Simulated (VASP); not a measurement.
# LuSe (Fm-3m) in VASP: a series of runs, part 3 of 3

VASP 6.6.1. The steps go on from the part before.

**4. Electric field gradients, PBEsol (21.24 Å³/atom)**

This run uses another cell than the first one, of 21.24 Å³/atom.

Contents of INCAR:

```
ALGO = Normal
EDIFF = 1E-8
ENCUT = 520
GGA = PS
GGA_COMPAT = F
ISIF = 2
ISMEAR = -1
LASPH = T
LCHARG = F
LEFG = T
LREAL = F
LWAVE = F
NBANDS = 22
NELM = 120
PREC = Accurate
SIGMA = 0.02
```

Contents of KPOINTS:

```
k-points
0
Gamma
  9 9 9
```

Contents of POSCAR:

```
LuSe
1.0
    0.0000000000      2.7692880268      2.7692880268
    2.7692880268      0.0000000000      2.7692880268
    2.7692880268      2.7692880268      0.0000000000
Lu Se
1 1
Direct
    0.0000000000      0.0000000000      0.0000000000
    0.5000000000      0.5000000000      0.5000000000
```

Potentials or basis: VASP PAW PBE potentials, release 64 (Lu, Se).

Command:

```sh
> cat potpaw_PBE.64/Lu/POTCAR potpaw_PBE.64/Se/POTCAR > POTCAR
> mpirun -np 1 vasp_std > vasp.out
```

OUTCAR:

```text
EDIFF = 1E-8
   ENCUT = 520
   GGA = PS
   ISIF = 2
   ISMEAR = -1
   LASPH = T
   LREAL = F
   NELM = 120
   PREC = Accurate

 ion  position               nearest neighbor table
   1  0.000  0.000  0.000-   2 2.77   2 2.77   2 2.77   2 2.77   2 2.77   2 2.77
   2  0.500  0.500  0.500-   1 2.77   1 2.77   1 2.77   1 2.77   1 2.77   1 2.77

  LATTYP: Found a face centered cubic cell.
 ALAT       =     5.5385760536

  Lattice vectors:

 A1 = (   0.0000000000,   2.7692880268,   2.7692880268)
 A2 = (   2.7692880268,   0.0000000000,   2.7692880268)
[... 812 lines left out ...]
  ---------------------------------------------------
  free  energy   TOTEN  =       -12.0360991926 eV

  energy  without entropy=      -12.0335253839  energy(sigma->0) =      -12.03481229

 Electric field gradients (V/A^2)
---------------------------------------------------------------------
 ion       V_xx      V_yy      V_zz      V_xy      V_xz      V_yz
---------------------------------------------------------------------
   1      -0.000    -0.000     0.000    -0.002    -0.002    -0.002
   2      -0.000     0.000    -0.000    -0.000    -0.000    -0.000
---------------------------------------------------------------------

 Electric field gradients after diagonalization (V/A^2)
 (convention: |V_zz| > |V_xx| > |V_yy|)
----------------------------------------------------------------------
 ion       V_xx      V_yy      V_zz     asymmetry (V_yy - V_xx)/ V_zz
----------------------------------------------------------------------
   1       0.002     0.002    -0.005       0.000
   2       0.000     0.000    -0.001       0.000
----------------------------------------------------------------------

           NMR quadrupolar parameters

 Cq : quadrupolar parameter    Cq=e*Q*V_zz/h
 eta: asymmetry parameters     (V_yy - V_xx)/ V_zz
 Q  : nuclear electric quadrupole moment in mb (millibarn)
----------------------------------------------------------------------
 ion       Cq(MHz)       eta       Q (mb)
----------------------------------------------------------------------
   1      -0.000       0.000       1.000
   2      -0.000       0.000       1.000
----------------------------------------------------------------------
```

stdout:

```text
POSCAR found type information on POSCAR LuSe
 POSCAR found :  2 types and       2 ions
 scaLAPACK will be used
 -----------------------------------------------------------------------------
|                                                                             |
|                                                                             |
|     You enforced a specific xc type in the INCAR file but a different       |
|     I HOPE YOU KNOW WHAT YOU ARE DOING!                                     |
|                                                                             |
 -----------------------------------------------------------------------------

 LDA part: xc-table for (Slater+PW92), standard interpolation
 POSCAR, INCAR and KPOINTS ok, starting setup
 FFT: planning ... GRIDC
 FFT: planning ... GRID_SOFT
 FFT: planning ... GRID
 WAVECAR not read
 entering main loop
ion   1

ion   2
```

It took 52 s on 1 thread of Intel Xeon 8481C, shared host; peak memory 0.2 GiB.

Results:

```yaml
Free_energy: -12.0361 eV
Pressure: 1.1 GPa
Band_gap_on_the_k_mesh: zero (an odd number of electrons rules out a gap without spin polarisation)
Largest_electric_field_gradient_by_atom: under 0.05 V/Å² on every atom
```

Caveat: the PAW data sets were made with another functional, which shifts forces and pressure a little; spin-orbit coupling is left out, which moves the levels of the heavy elements; an odd number of electrons without spin polarisation forces a metal; a magnetic or distorted state may lie lower.

**5. Electric field gradients, PBEsol (22.10 Å³/atom)**

Contents of INCAR:

```
SYSTEM = LuSe
PREC = Accurate
ENCUT = 520
EDIFF = 1E-8
ISMEAR = -1
SIGMA = 0.02
LREAL = .False.
LASPH = .True.
NELM = 120
ALGO = Normal
ISIF = 2
LWAVE = .False.
LCHARG = .False.
GGA = PS
LEFG = .True.
NBANDS = 22
GGA_COMPAT = .False.
```

Contents of KPOINTS:

```
regular mesh
0
Gamma
  9 9 9
  0 0 0
```

Contents of POSCAR:

```
LuSe
1.0
    0.0000000000      2.8064641143      2.8064641143
    2.8064641143      0.0000000000      2.8064641143
    2.8064641143      2.8064641143      0.0000000000
Lu Se
1 1
Direct
    0.0000000000      0.0000000000      0.0000000000
    0.5000000000      0.5000000000      0.5000000000
```

Potentials or basis: VASP PAW PBE potentials, release 64 (Lu, Se).

Command:

```sh
> cat potpaw_PBE.64/Lu/POTCAR potpaw_PBE.64/Se/POTCAR > POTCAR
> mpirun -np 1 vasp_std > vasp.out
```

OUTCAR:

```text
SYSTEM = LuSe
   PREC = Accurate
   ENCUT = 520
   EDIFF = 1E-8
   ISMEAR = -1
   LREAL = .False.
   LASPH = .True.
   NELM = 120
   ISIF = 2
   GGA = PS

 ion  position               nearest neighbor table
   1  0.000  0.000  0.000-   2 2.81   2 2.81   2 2.81   2 2.81   2 2.81   2 2.81
   2  0.500  0.500  0.500-   1 2.81   1 2.81   1 2.81   1 2.81   1 2.81   1 2.81

  LATTYP: Found a face centered cubic cell.
 ALAT       =     5.6129282286

  Lattice vectors:

 A1 = (   0.0000000000,   2.8064641143,   2.8064641143)
[... 813 lines left out ...]
  ---------------------------------------------------
  free  energy   TOTEN  =       -12.0287431642 eV

  energy  without entropy=      -12.0261106040  energy(sigma->0) =      -12.02742688

 Electric field gradients (V/A^2)
---------------------------------------------------------------------
 ion       V_xx      V_yy      V_zz      V_xy      V_xz      V_yz
---------------------------------------------------------------------
   1      -0.000    -0.000    -0.000    -0.003    -0.003    -0.003
   2      -0.000    -0.000     0.000    -0.000    -0.000    -0.000
---------------------------------------------------------------------

 Electric field gradients after diagonalization (V/A^2)
 (convention: |V_zz| > |V_xx| > |V_yy|)
----------------------------------------------------------------------
 ion       V_xx      V_yy      V_zz     asymmetry (V_yy - V_xx)/ V_zz
----------------------------------------------------------------------
   1       0.003     0.003    -0.006       0.000
   2       0.000     0.000    -0.000       0.000
----------------------------------------------------------------------

           NMR quadrupolar parameters

 Cq : quadrupolar parameter    Cq=e*Q*V_zz/h
 eta: asymmetry parameters     (V_yy - V_xx)/ V_zz
 Q  : nuclear electric quadrupole moment in mb (millibarn)
----------------------------------------------------------------------
 ion       Cq(MHz)       eta       Q (mb)
----------------------------------------------------------------------
   1      -0.000       0.000       1.000
   2      -0.000       0.000       1.000
----------------------------------------------------------------------
```

Run time: 40 s. Hardware: 1 thread of Intel Xeon 8481C, shared host; peak memory 0.2 GiB.

What came out:

| Item | Value |
| --- | --- |
| Free energy | -12.0287 eV |
| Pressure | -2.5 GPa |
| Band gap on the k mesh | zero (an odd number of electrons rules out a gap without spin polarisation) |
| Largest electric field gradient by atom | under 0.05 V/Å² on every atom |

Caveat: the PAW data sets were made with another functional, which shifts forces and pressure a little; spin-orbit coupling is left out, which moves the levels of the heavy elements; an odd number of electrons without spin polarisation forces a metal; a magnetic or distorted state may lie lower.

**6. Electric field gradients, PBEsol (21.89 Å³/atom)**

This run uses another cell than the first one, of 21.89 Å³/atom.

Contents of INCAR:

```
SYSTEM = LuSe
PREC = Accurate ; ENCUT = 520
EDIFF = 1E-8 ; ISMEAR = -1
SIGMA = 0.02 ; LREAL = .False.
LASPH = .True. ; NELM = 100
ALGO = Normal ; ISIF = 2
LWAVE = .False. ; LCHARG = .False.
GGA = PS ; LEFG = .True.
NBANDS = 22
```

KPOINTS is that of step 5.

Contents of POSCAR:

```
LuSe
1.0
    0.0000000000      2.7972625265      2.7972625265
    2.7972625265      0.0000000000      2.7972625265
    2.7972625265      2.7972625265      0.0000000000
Lu Se
1 1
Direct
    0.0000000000      0.0000000000      0.0000000000
    0.5000000000      0.5000000000      0.5000000000
```

Potentials or basis: VASP PAW PBE potentials, release 64 (Lu, Se).

Command:

```sh
> cat potpaw_PBE.64/Lu/POTCAR potpaw_PBE.64/Se/POTCAR > POTCAR
> mpirun -np 1 vasp_std > vasp.out
```

OUTCAR:

```text
SYSTEM = LuSe
   PREC = Accurate
   ENCUT = 520
   EDIFF = 1E-8
   ISMEAR = -1
   LREAL = .False.
   LASPH = .True.
   NELM = 100
   ISIF = 2
   GGA = PS

 ion  position               nearest neighbor table
   1  0.000  0.000  0.000-   2 2.80   2 2.80   2 2.80   2 2.80   2 2.80   2 2.80
   2  0.500  0.500  0.500-   1 2.80   1 2.80   1 2.80   1 2.80   1 2.80   1 2.80

  LATTYP: Found a face centered cubic cell.
 ALAT       =     5.5945250530

  Lattice vectors:

 A1 = (   0.0000000000,   2.7972625265,   2.7972625265)
 A2 = (   2.7972625265,   0.0000000000,   2.7972625265)
 A3 = (   2.7972625265,   2.7972625265,   0.0000000000)

Analysis of symmetry for initial positions (statically):
=====================================================================
 Subroutine PRICEL returns:
 Original cell was already a primitive cell.

 Routine SETGRP: Setting up the symmetry group for a
 face centered cubic supercell.

[... 789 lines left out ...]
      direct lattice vectors                 reciprocal lattice vectors
     0.000000000  2.797262526  2.797262526    -0.178746183  0.178746183  0.178746183
     2.797262526  0.000000000  2.797262526     0.178746183 -0.178746183  0.178746183
     2.797262526  2.797262526  0.000000000     0.178746183  0.178746183 -0.178746183

 POSITION                                       TOTAL-FORCE (eV/Angst)
 -----------------------------------------------------------------------------------
      0.00000      0.00000      0.00000        -0.000000      0.000000      0.000000
      2.79726      2.79726      2.79726         0.000000      0.000000     -0.000000
 -----------------------------------------------------------------------------------
    total drift:                               -0.000000      0.000000      0.000000

  FREE ENERGIE OF THE ION-ELECTRON SYSTEM (eV)
  ---------------------------------------------------
  free  energy   TOTEN  =       -12.0341372611 eV

  energy  without entropy=      -12.0314681166  energy(sigma->0) =      -12.03280269

 Electric field gradients (V/A^2)
---------------------------------------------------------------------
 ion       V_xx      V_yy      V_zz      V_xy      V_xz      V_yz
---------------------------------------------------------------------
   1       0.000     0.000    -0.000    -0.003    -0.003    -0.003
   2       0.000     0.000     0.000    -0.000    -0.000    -0.000
---------------------------------------------------------------------

 Electric field gradients after diagonalization (V/A^2)
 (convention: |V_zz| > |V_xx| > |V_yy|)
----------------------------------------------------------------------
 ion       V_xx      V_yy      V_zz     asymmetry (V_yy - V_xx)/ V_zz
----------------------------------------------------------------------
   1       0.003     0.003    -0.006       0.000
   2       0.000     0.000    -0.000       0.000
----------------------------------------------------------------------

           NMR quadrupolar parameters

 Cq : quadrupolar parameter    Cq=e*Q*V_zz/h
 eta: asymmetry parameters     (V_yy - V_xx)/ V_zz
 Q  : nuclear electric quadrupole moment in mb (millibarn)
----------------------------------------------------------------------
 ion       Cq(MHz)       eta       Q (mb)
----------------------------------------------------------------------
   1      -0.000       0.000       1.000
   2      -0.000       0.000       1.000
----------------------------------------------------------------------
```

Run time: 25 s. Hardware: 1 thread of Intel Xeon 8481C, shared host; peak memory 0.21 GiB.

Results:

- Free energy: -12.0341 eV
- Pressure: -1.6 GPa
- Band gap on the k mesh: zero (an odd number of electrons rules out a gap without spin polarisation)
- Largest electric field gradient by atom: under 0.05 V/Å² on every atom

Levels at points of the mesh, in eV from the Fermi level:
```csv
k point,band 14,band 15,band 16,band 17,band 18,band 19
"(0.00, 0.00, 0.00)",-2.96,-2.96,-0.25,-0.25,-0.25,0.15
```

Caveat: the PAW data sets were made with another functional, which shifts forces and pressure a little; spin-orbit coupling is left out, which moves the levels of the heavy elements; an odd number of electrons without spin polarisation forces a metal; a magnetic or distorted state may lie lower.

**7. Summary**

| cell | gap on the mesh (eV) | pressure (GPa) |
| --- | --- | --- |
| a = 3.969 Å, angles 60.0°, 2 atoms | none | -2.5 |
| a = 4.020 Å, angles 60.0°, 2 atoms | none | -5.3 |
| a = 3.916 Å, angles 60.0°, 2 atoms | none | 1.1 |
| a = 3.956 Å, angles 60.0°, 2 atoms | none | -1.6 |

Alike in all rows: task electric field gradients; level PBEsol; potentials or basis VASP PAW PBE potentials, release 64 (Lu, Se); no spin polarisation; k mesh 9 × 9 × 9; cutoff (eV) 520; smearing fermi-dirac 0.02 eV.

Caveats: the PAW data sets were made with another functional, which shifts forces and pressure a little; spin-orbit coupling is left out, which moves the levels of the heavy elements; an odd number of electrons without spin polarisation forces a metal; a magnetic or distorted state may lie lower; the cell stands under tension (at least some runs).

Absolute energies hang on the potentials; compare differences alone.
